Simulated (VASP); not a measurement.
# Bi8Cl8O7 (a cell with a defect) in VASP: notebook, part 2 of 3

VASP 6.6.1. The steps go on from the part before.

## (4) Single point, PBEsol

INCAR reads:

```
PREC = Accurate
ENCUT = 520
EDIFF = 1E-6
ISMEAR = 0
SIGMA = 0.1
LREAL = Auto
LASPH = True
NELM = 60
ALGO = Fast
ISIF = 2
LWAVE = False
LCHARG = False
GGA = PS
NBANDS = 126
```

KPOINTS reads:

```
regular mesh
0
Gamma
  2 2 2
```

POSCAR reads:

```
Bi8Cl8O7
1.0
    7.7979060000      0.0000000000      0.0000000000
    0.0000000000      7.7979060000      0.0000000000
    0.0000000000      0.0000000000      7.3869620000
Bi O Cl
8 7 8
Direct
    0.0009743641      0.2235378318      0.1929288387
    0.2462022497     -0.0156450975      0.8108262910
   -0.0031232744      0.7229907619      0.1417314723
    0.2755746222      0.4977493958      0.8073270175
    0.5141330249      0.2530445994      0.1888211960
    0.7433658472      0.0098148144      0.8334951500
    0.4893771482      0.7556787681      0.1663003004
    0.7772712315      0.5019153860      0.8584602168
    0.0079857336     -0.0030785188     -0.0016332831
    0.0724476545      0.4260230888     -0.0002674983
    0.2548736802      0.7431436080     -0.0186483970
    0.4795454062      0.0193156983     -0.0001170982
    0.7557596873      0.2439374109      0.0186343181
    0.5020002806      0.4908743450      0.0016874325
    0.7256546822      0.7733318406     -0.0001275220
    0.0004106231      0.2404726346      0.6388966127
    0.2557528906     -0.0011924996      0.3513761138
    0.0031234026      0.7419729091      0.6570028382
    0.2585610804      0.4981150068      0.3608357536
    0.4998671438      0.2428436557      0.6485459110
    0.7381958695     -0.0010475889      0.3514758841
    0.4991609286      0.7612048671      0.6482827447
    0.7567317431      0.4957226979      0.3426610290
```

Potentials or basis: VASP PAW PBE potentials, release 64 (Bi_d, O, Cl).

Started as:

```
$ cat potpaw_PBE.64/Bi_d/POTCAR potpaw_PBE.64/O/POTCAR potpaw_PBE.64/Cl/POTCAR > POTCAR
$ mpirun -np 1 vasp_std > vasp.out
```

OUTCAR:

```text
PREC = Accurate
   ENCUT = 520
   EDIFF = 1E-6
   ISMEAR = 0
   LREAL = Auto
   LASPH = True
   NELM = 60
   ISIF = 2
   GGA = PS

 ion  position               nearest neighbor table
   1  0.001  0.224  0.193-  10 2.20   9 2.28  13 2.31  17 2.90  21 2.94  23 3.06  19 3.19   8 3.72
                             6 3.72   5 3.80   2 3.89   3 3.91   3 3.92
   2  0.246  0.984  0.811-  11 2.26  12 2.31   9 2.32  22 2.89  18 2.91  16 3.05  20 3.07   7 3.70
                             3 3.73   4 3.80   6 3.89   1 3.89
   3  0.997  0.723  0.142-  11 2.34   9 2.39  15 2.39  10 2.61  23 2.97  19 3.14   8 3.21   2 3.73
                             4 3.73   6 3.75   7 3.85   1 3.91   1 3.92
   4  0.276  0.498  0.807-  10 2.20  14 2.28  11 2.31  20 2.90  22 2.94  18 3.06  16 3.19   7 3.72
                             3 3.73   2 3.80   5 3.88   8 3.90
   5  0.514  0.253  0.189-  13 2.27  12 2.31  14 2.32  21 2.90  23 2.91  19 3.04  17 3.07   6 3.70
                             8 3.73   1 3.80   4 3.88   7 3.89
   6  0.743  0.010  0.833-  15 2.22  13 2.28  12 2.40   9 2.40  20 2.96  22 3.04  16 3.05  18 3.19
                             5 3.70   1 3.72   7 3.73   3 3.75   8 3.85   2 3.89
   7  0.489  0.756  0.166-  15 2.22  11 2.28  12 2.40  14 2.40  17 2.96  21 3.04  19 3.06  23 3.19
                             2 3.70   4 3.72   6 3.73   8 3.76   3 3.85   5 3.89
   8  0.777  0.502  0.858-  13 2.34  15 2.39  14 2.39  10 2.60  18 2.97  16 3.13   3 3.21   1 3.72
                             5 3.73   7 3.76   6 3.85   4 3.90
   9  0.008  0.997  0.998-   1 2.28   2 2.32   3 2.39   6 2.40
  10  0.072  0.426  1.000-   1 2.20   4 2.20   8 2.60   3 2.61
  11  0.255  0.743  0.981-   2 2.26   7 2.28   4 2.31   3 2.34
  12  0.480  0.019  1.000-   2 2.31   5 2.31   7 2.40   6 2.40
  13  0.756  0.244  0.019-   5 2.27   6 2.28   1 2.31   8 2.34
  14  0.502  0.491  0.002-   4 2.28   5 2.32   8 2.39   7 2.40
  15  0.726  0.773  1.000-   7 2.22   6 2.22   3 2.39   8 2.39
  16  0.000  0.240  0.639-   2 3.05   6 3.05   8 3.13   4 3.19
  17  0.256  0.999  0.351-   1 2.90   7 2.96   5 3.07
  18  0.003  0.742  0.657-   2 2.91   8 2.97   4 3.06   6 3.19
  19  0.259  0.498  0.361-   5 3.04   7 3.06   3 3.14   1 3.19
  20  0.500  0.243  0.649-   4 2.90   6 2.96   2 3.07
  21  0.738  0.999  0.351-   5 2.90   1 2.94   7 3.04
  22  0.499  0.761  0.648-   2 2.89   4 2.94   6 3.04
  23  0.757  0.496  0.343-   5 2.91   3 2.97   1 3.06   7 3.19

  LATTYP: Found a simple tetragonal cell.
 ALAT       =     7.7979060000
 C/A-ratio  =     0.9473007241

[... 192 lines left out ...]
  volume of cell :      449.18
 maximum number of plane-waves:     12131
 NGX is ok and might be reduce to    60
   NGX = 29   NGY = 29   NGZ = 27

 number of electron     218.0000003 magnetization

 Free energy of the ion-electron system (eV)
  ---------------------------------------------------
  ext. energy  EPLUGINS =         0.00000000
  ---------------------------------------------------
  free energy    TOTEN  =      -112.82532364 eV

  energy without entropy =     -112.80778999  energy(sigma->0) =     -112.81655681

 E-fermi :   7.0102     XC(G=0): -10.3840

 val. band max:        6.9406558739   @ k =   0.0000   0.5000   0.0000
 cond. band min:       7.0794876049   @ k =   0.5000   0.0000   0.5000
 fundamental gap:      0.1388317311
 Fermi energy:         7.0101916073

 k-point     1 :       0.0000    0.0000    0.0000
  band No.  band energies     occupation
      1     -17.4520      2.00000
      2     -17.4086      2.00000
      3     -17.4075      2.00000
      4     -17.3626      2.00000
      5     -17.3557      2.00000
      6     -17.3138      2.00000
[... 981 lines left out ...]
    120       9.6650      0.00000
    121       9.7678      0.00000
 [bands above 121 left out]

------------------------ aborting loop because EDIFF is reached ----------------------------------------

  FORCE on cell =-STRESS in cart. coord.  units (eV):
  Direction    XX          YY          ZZ          XY          YZ          ZX
  --------------------------------------------------------------------------------------
  -------------------------------------------------------------------------------------
  Total        0.2197508      0.2534381      1.4112276     -1.3171962      0.1515923      0.1750530
  in kB        0.7838253      0.9039837      5.0336821     -4.6982831      0.5407120      0.6243933
  external PRESSURE =       2.2404970 kB  Pullay stress =       0.0000000 kB

 VOLUME and BASIS-vectors are now :
 -----------------------------------------------------------------------------
  energy-cutoff  :      520.00
  volume of cell :      449.18
      direct lattice vectors                 reciprocal lattice vectors
     7.797906000  0.000000000  0.000000000     0.128239556  0.000000000  0.000000000
     0.000000000  7.797906000  0.000000000     0.000000000  0.128239556  0.000000000
     0.000000000  0.000000000  7.386962000     0.000000000  0.000000000  0.135373649

 POSITION                                       TOTAL-FORCE (eV/Angst)
 -----------------------------------------------------------------------------------
      0.00760      1.74313      1.42516         0.020548      0.009674      0.027788
      1.91986      7.67591      5.98954        -0.018517      0.020160     -0.039588
      7.77355      5.63781      1.04697        -0.015095     -0.029748      0.019208
      2.14890      3.88140      5.96369        -0.013795     -0.019143     -0.023045
      4.00916      1.97322      1.39481        -0.013102      0.004567      0.036816
      5.79670      0.07654      6.15700        -0.002470      0.009840     -0.048390
[... 15 lines left out ...]
      3.89241      5.93580      4.78884         0.012732     -0.007078     -0.003908
      5.90092      3.86560      2.53122         0.000250      0.004403      0.003554
 -----------------------------------------------------------------------------------
    total drift:                                0.002844      0.020974      0.001866

  FREE ENERGIE OF THE ION-ELECTRON SYSTEM (eV)
  ---------------------------------------------------
  free  energy   TOTEN  =      -112.8253236355 eV

  energy  without entropy=     -112.8077899944  energy(sigma->0) =     -112.81655681
```

OSZICAR:

```text
N       E                     dE             d eps       ncg     rms          rms(c)
DAV:   1     0.309610094566E+04    0.30961E+04   -0.10165E+05  2016   0.198E+03
DAV:   2     0.509188201329E+03   -0.25869E+04   -0.25292E+04  2096   0.566E+02
DAV:   3    -0.678023341956E+02   -0.57699E+03   -0.55248E+03  2328   0.258E+02
DAV:   4    -0.124406108860E+03   -0.56604E+02   -0.55354E+02  2360   0.757E+01
DAV:   5    -0.127193274791E+03   -0.27872E+01   -0.27700E+01  2682   0.162E+01    0.228E+01
RMM:   6    -0.112969853669E+03    0.14223E+02   -0.62084E+01  2637   0.183E+01    0.106E+01
RMM:   7    -0.112782831902E+03    0.18702E+00   -0.98493E+00  2833   0.932E+00    0.598E+00
RMM:   8    -0.112794044031E+03   -0.11212E-01   -0.25441E+00  2934   0.355E+00    0.209E+00
RMM:   9    -0.112816861511E+03   -0.22817E-01   -0.53613E-01  3044   0.201E+00    0.643E-01
RMM:  10    -0.112822530993E+03   -0.56695E-02   -0.11200E-01  2996   0.957E-01    0.238E-01
RMM:  11    -0.112824645659E+03   -0.21147E-02   -0.23772E-02  3418   0.401E-01    0.153E-01
RMM:  12    -0.112825195018E+03   -0.54936E-03   -0.46169E-03  3160   0.170E-01    0.595E-02
RMM:  13    -0.112825283546E+03   -0.88528E-04   -0.14817E-03  3384   0.843E-02    0.195E-02
RMM:  14    -0.112825308624E+03   -0.25078E-04   -0.36670E-04  3168   0.352E-02    0.866E-03
RMM:  15    -0.112825318583E+03   -0.99583E-05   -0.10024E-04  3093   0.166E-02    0.319E-03
RMM:  16    -0.112825322011E+03   -0.34283E-05   -0.34065E-05  2075   0.796E-03    0.164E-03
RMM:  17    -0.112825323139E+03   -0.11280E-05   -0.90831E-06  1639   0.523E-03    0.593E-04
RMM:  18    -0.112825323636E+03   -0.49647E-06   -0.48176E-06  1452   0.387E-03
   1 F= -.11282532E+03 E0= -.11281656E+03  d E =-.175336E-01
```

Wall time 7 min (1 thread of Intel Xeon 6975P-C (Granite Rapids), shared host); peak memory 0.62 GiB.

What came out:

```
Free energy            : -112.8253 eV
Pressure               : 0.2 GPa
Largest force          : 0.055 eV/Å
Band gap on the k mesh : 0.14 eV, indirect (least direct gap 0.45 eV)
```

Forces in eV/Å, atoms in the order of the input:
```
Bi   0.021  0.010  0.028
Bi  -0.019  0.020 -0.040
Bi  -0.015 -0.030  0.019
Bi  -0.014 -0.019 -0.023
Bi  -0.013  0.005  0.037
Bi  -0.002  0.010 -0.048
Bi  -0.008  0.007  0.054
Bi   0.019  0.016 -0.023
O   -0.001 -0.007 -0.006
O    0.001  0.006  0.002
O    0.005  0.000  0.000
O   -0.003 -0.003 -0.001
O   -0.003 -0.004  0.001
O    0.010  0.005  0.000
O    0.013 -0.009 -0.001
Cl   0.004  0.002  0.002
Cl  -0.001 -0.001  0.012
Cl  -0.003 -0.001 -0.001
Cl  -0.007 -0.003 -0.003
Cl   0.003  0.001 -0.014
Cl   0.000 -0.003  0.006
Cl   0.013 -0.007 -0.004
Cl   0.000  0.004  0.004
```

Caveat: the k mesh is coarse (spacing up to 0.43 Å⁻¹), so the values aren't converged; the PAW data sets were made with another functional, which shifts forces and pressure a little; spin-orbit coupling is left out, which as a rule narrows the gap of such compounds by several tenths of an eV.

## (5) Single point, PBEsol

INCAR reads:

```
SYSTEM = Bi8Cl8O7
PREC = Accurate ; ENCUT = 520
EDIFF = 1E-6 ; ISMEAR = 0
SIGMA = 0.1 ; LREAL = Auto
LASPH = .True. ; NELM = 100
ALGO = Fast ; ISIF = 2
LWAVE = .False. ; LCHARG = .False.
GGA = PS ; NBANDS = 126
```

KPOINTS reads:

```
Automatic mesh
0
Gamma
  2 2 2
  0 0 0
```

POSCAR reads:

```
Bi8Cl8O7
1.0
    7.7979060000      0.0000000000      0.0000000000
    0.0000000000      7.7979060000      0.0000000000
    0.0000000000      0.0000000000      7.3869620000
Bi O Cl
8 7 8
Direct
   -0.0004701262      0.2200524089      0.1922573854
    0.2424277748     -0.0090279365      0.8204819518
   -0.0077342558      0.7186838364      0.1461492559
    0.2792998531      0.4991537472      0.8072839687
    0.5070936993      0.2563956272      0.1790105323
    0.7447871262      0.0088549413      0.8326206362
    0.4902286588      0.7544245853      0.1671413769
    0.7807136942      0.5067563010      0.8539847640
    0.0038678332     -0.0070234240      0.0026572494
    0.1818041920      0.3176990079      0.0002435372
    0.2539321454      0.7428340378     -0.0146295595
    0.4805533691      0.0182961939     -0.0001499940
    0.7559661530      0.2448350878      0.0144880940
    0.5061188222      0.4951451069     -0.0029893209
    0.7289972462      0.7701675296     -0.0001115479
   -0.0060582931      0.2463076626      0.6413686709
    0.2517686158      0.0039392627      0.3481248448
    0.0002500671      0.7517954179      0.6540020106
    0.2529061007      0.5052314044      0.3588515820
    0.4948614410      0.2471203167      0.6517174449
    0.7323971333      0.0021669920      0.3520464841
    0.4963746678      0.7665160365      0.6477583071
    0.7470605570      0.4986239896      0.3457682603
```

Potentials or basis: VASP PAW PBE potentials, release 64 (Bi_d, O, Cl).

Started as:

```
$ cat potpaw_PBE.64/Bi_d/POTCAR potpaw_PBE.64/O/POTCAR potpaw_PBE.64/Cl/POTCAR > POTCAR
$ mpirun -np 1 vasp_std > vasp.out
```

OUTCAR:

```text
SYSTEM = Bi8Cl8O7
   PREC = Accurate
   ENCUT = 520
   EDIFF = 1E-6
   ISMEAR = 0
   LREAL = Auto
   LASPH = .True.
   NELM = 100
   ISIF = 2
   GGA = PS

 ion  position               nearest neighbor table
   1  1.000  0.220  0.192-  10 2.15   9 2.26  13 2.32  17 2.83  21 2.94  23 3.14  19 3.22   6 3.70
                             8 3.76   2 3.78   5 3.85   3 3.90
   2  0.242  0.991  0.820-  11 2.29  12 2.29   9 2.30  10 2.91  18 2.93  22 2.93  20 3.07  16 3.08
                             7 3.70   3 3.76   1 3.78   4 3.85   6 3.88   6 3.92
   3  0.992  0.719  0.146-  15 2.35  11 2.37   9 2.39  23 2.96  19 3.06   8 3.18   2 3.76   4 3.77
                             6 3.77   7 3.90   1 3.90
   4  0.279  0.499  0.807-  10 2.15  14 2.26  11 2.32  20 2.83  22 2.93  18 3.15  16 3.22   7 3.71
                             3 3.77   5 3.78   2 3.85   8 3.90
   5  0.507  0.256  0.179-  12 2.29  13 2.29  14 2.30  10 2.90  23 2.93  21 2.94  17 3.07  19 3.08
                             6 3.70   8 3.76   4 3.78   1 3.85   7 3.89   7 3.92
   6  0.745  0.009  0.833-  15 2.24  13 2.28   9 2.38  12 2.40  20 3.01  22 3.03  16 3.03  18 3.12
                             5 3.70   1 3.70   7 3.74   3 3.77   2 3.88   8 3.90   2 3.92
   7  0.490  0.754  0.167-  15 2.24  11 2.28  14 2.38  12 2.40  17 3.01  21 3.03  19 3.03  23 3.12
[... 245 lines left out ...]
      6     -17.3840      2.00000
[... 981 lines left out ...]
    120       9.4680      0.00000
    121       9.5527      0.00000
 [bands above 121 left out]

------------------------ aborting loop because EDIFF is reached ----------------------------------------

  FORCE on cell =-STRESS in cart. coord.  units (eV):
  Direction    XX          YY          ZZ          XY          YZ          ZX
  --------------------------------------------------------------------------------------
  -------------------------------------------------------------------------------------
  Total       -1.8075075     -1.7718840      1.3404734     -0.1963065     -0.3066269     -0.2947402
  in kB       -6.4471656     -6.3201009      4.7813101     -0.7002020     -1.0937019     -1.0513035
  external PRESSURE =      -2.6619854 kB  Pullay stress =       0.0000000 kB

 VOLUME and BASIS-vectors are now :
 -----------------------------------------------------------------------------
  energy-cutoff  :      520.00
  volume of cell :      449.18
      direct lattice vectors                 reciprocal lattice vectors
     7.797906000  0.000000000  0.000000000     0.128239556  0.000000000  0.000000000
     0.000000000  7.797906000  0.000000000     0.000000000  0.128239556  0.000000000
     0.000000000  0.000000000  7.386962000     0.000000000  0.000000000  0.135373649

 POSITION                                       TOTAL-FORCE (eV/Angst)
 -----------------------------------------------------------------------------------
      7.79424      1.71595      1.42020        -0.031868      0.007495      0.054214
      1.89043      7.72751      6.06087        -0.058560      0.116839      0.029476
      7.73760      5.60423      1.07960        -0.034854     -0.022454      0.084519
      2.17795      3.89235      5.96338        -0.010041      0.042494     -0.042087
      3.95427      1.99935      1.32234        -0.088075      0.075446     -0.030802
      5.80778      0.06905      6.15054        -0.041273      0.059145     -0.074888
[... 15 lines left out ...]
      3.87068      5.97722      4.78497        -0.029931      0.055878     -0.017293
      5.82551      3.88822      2.55418        -0.101312      0.047730      0.027575
 -----------------------------------------------------------------------------------
    total drift:                               -0.018327      0.037863      0.021413

  FREE ENERGIE OF THE ION-ELECTRON SYSTEM (eV)
  ---------------------------------------------------
  free  energy   TOTEN  =      -113.7097542990 eV

  energy  without entropy=     -113.7097542990  energy(sigma->0) =     -113.70975430
```

stdout:

```text
POSCAR found type information on POSCAR BiO Cl
 POSCAR found :  3 types and      23 ions
 scaLAPACK will be used
 -----------------------------------------------------------------------------
|                                                                             |
|                                                                             |
|     You enforced a specific xc type in the INCAR file but a different       |
|     I HOPE YOU KNOW WHAT YOU ARE DOING!                                     |
|                                                                             |
 -----------------------------------------------------------------------------

 LDA part: xc-table for (Slater+PW92), standard interpolation
 POSCAR, INCAR and KPOINTS ok, starting setup
 FFT: planning ... GRIDC
 FFT: planning ... GRID_SOFT
 FFT: planning ... GRID
 WAVECAR not read
 entering main loop
```

Run time: 6.5 min. Hardware: 1 thread of Intel Xeon 6975P-C (Granite Rapids), shared host; peak memory 0.61 GiB.

What came out:

| Item | Value |
| --- | --- |
| Free energy | -113.7098 eV |
| Pressure | -0.3 GPa |
| Largest force | 1.287 eV/Å |
| Band gap on the k mesh | 1.36 eV, indirect (least direct gap 1.65 eV) |

Forces on the atoms (eV/Å):
```
Bi  -0.032  0.007  0.054
Bi  -0.059  0.117  0.029
Bi  -0.035 -0.022  0.085
Bi  -0.010  0.042 -0.042
Bi  -0.088  0.075 -0.031
Bi  -0.041  0.059 -0.075
Bi  -0.058  0.024  0.072
Bi   0.011  0.027 -0.083
O   -0.072 -0.041  0.030
O    0.907 -0.913  0.005
O   -0.037  0.012  0.029
O   -0.012  0.003 -0.004
O   -0.015  0.041 -0.030
O    0.039  0.071 -0.028
O   -0.001 -0.001  0.001
Cl  -0.070  0.073  0.016
Cl  -0.058  0.061 -0.019
Cl  -0.048  0.100 -0.031
Cl  -0.077  0.069 -0.021
Cl  -0.058  0.053  0.015
Cl  -0.054  0.038  0.016
Cl  -0.030  0.056 -0.017
Cl  -0.101  0.048  0.028
```

Levels at points of the mesh, in eV from the valence-band top:
```
           k point  band 107  band 108  band 109  band 110  band 111  band 112
(0.00, 0.00, 0.00)     -1.86     -1.69     -0.28      1.59      1.60      1.89
(0.50, 0.00, 0.00)     -1.98     -1.84      0.00      1.65      1.91      2.00
(0.00, 0.50, 0.00)     -1.98     -1.84      0.00      1.65      1.91      2.00
(0.50, 0.50, 0.00)     -1.96     -1.75     -0.15      1.94      2.08      2.12
(0.00, 0.00, 0.50)     -1.83     -1.79     -0.46      1.36      1.38      1.59
(0.50, 0.00, 0.50)     -1.98     -1.72     -0.29      1.41      1.50      1.95
(0.00, 0.50, 0.50)     -1.98     -1.72     -0.29      1.41      1.50      1.95
(0.50, 0.50, 0.50)     -2.05     -1.79     -0.49      1.49      1.59      1.60
```

Caveat: the k mesh is coarse (spacing up to 0.43 Å⁻¹), so the values aren't converged; the PAW data sets were made with another functional, which shifts forces and pressure a little; spin-orbit coupling is left out, which as a rule narrows the gap of such compounds by several tenths of an eV. As with any semilocal functional, this PBEsol gap is likely too small.

[end of part 2 of 3]
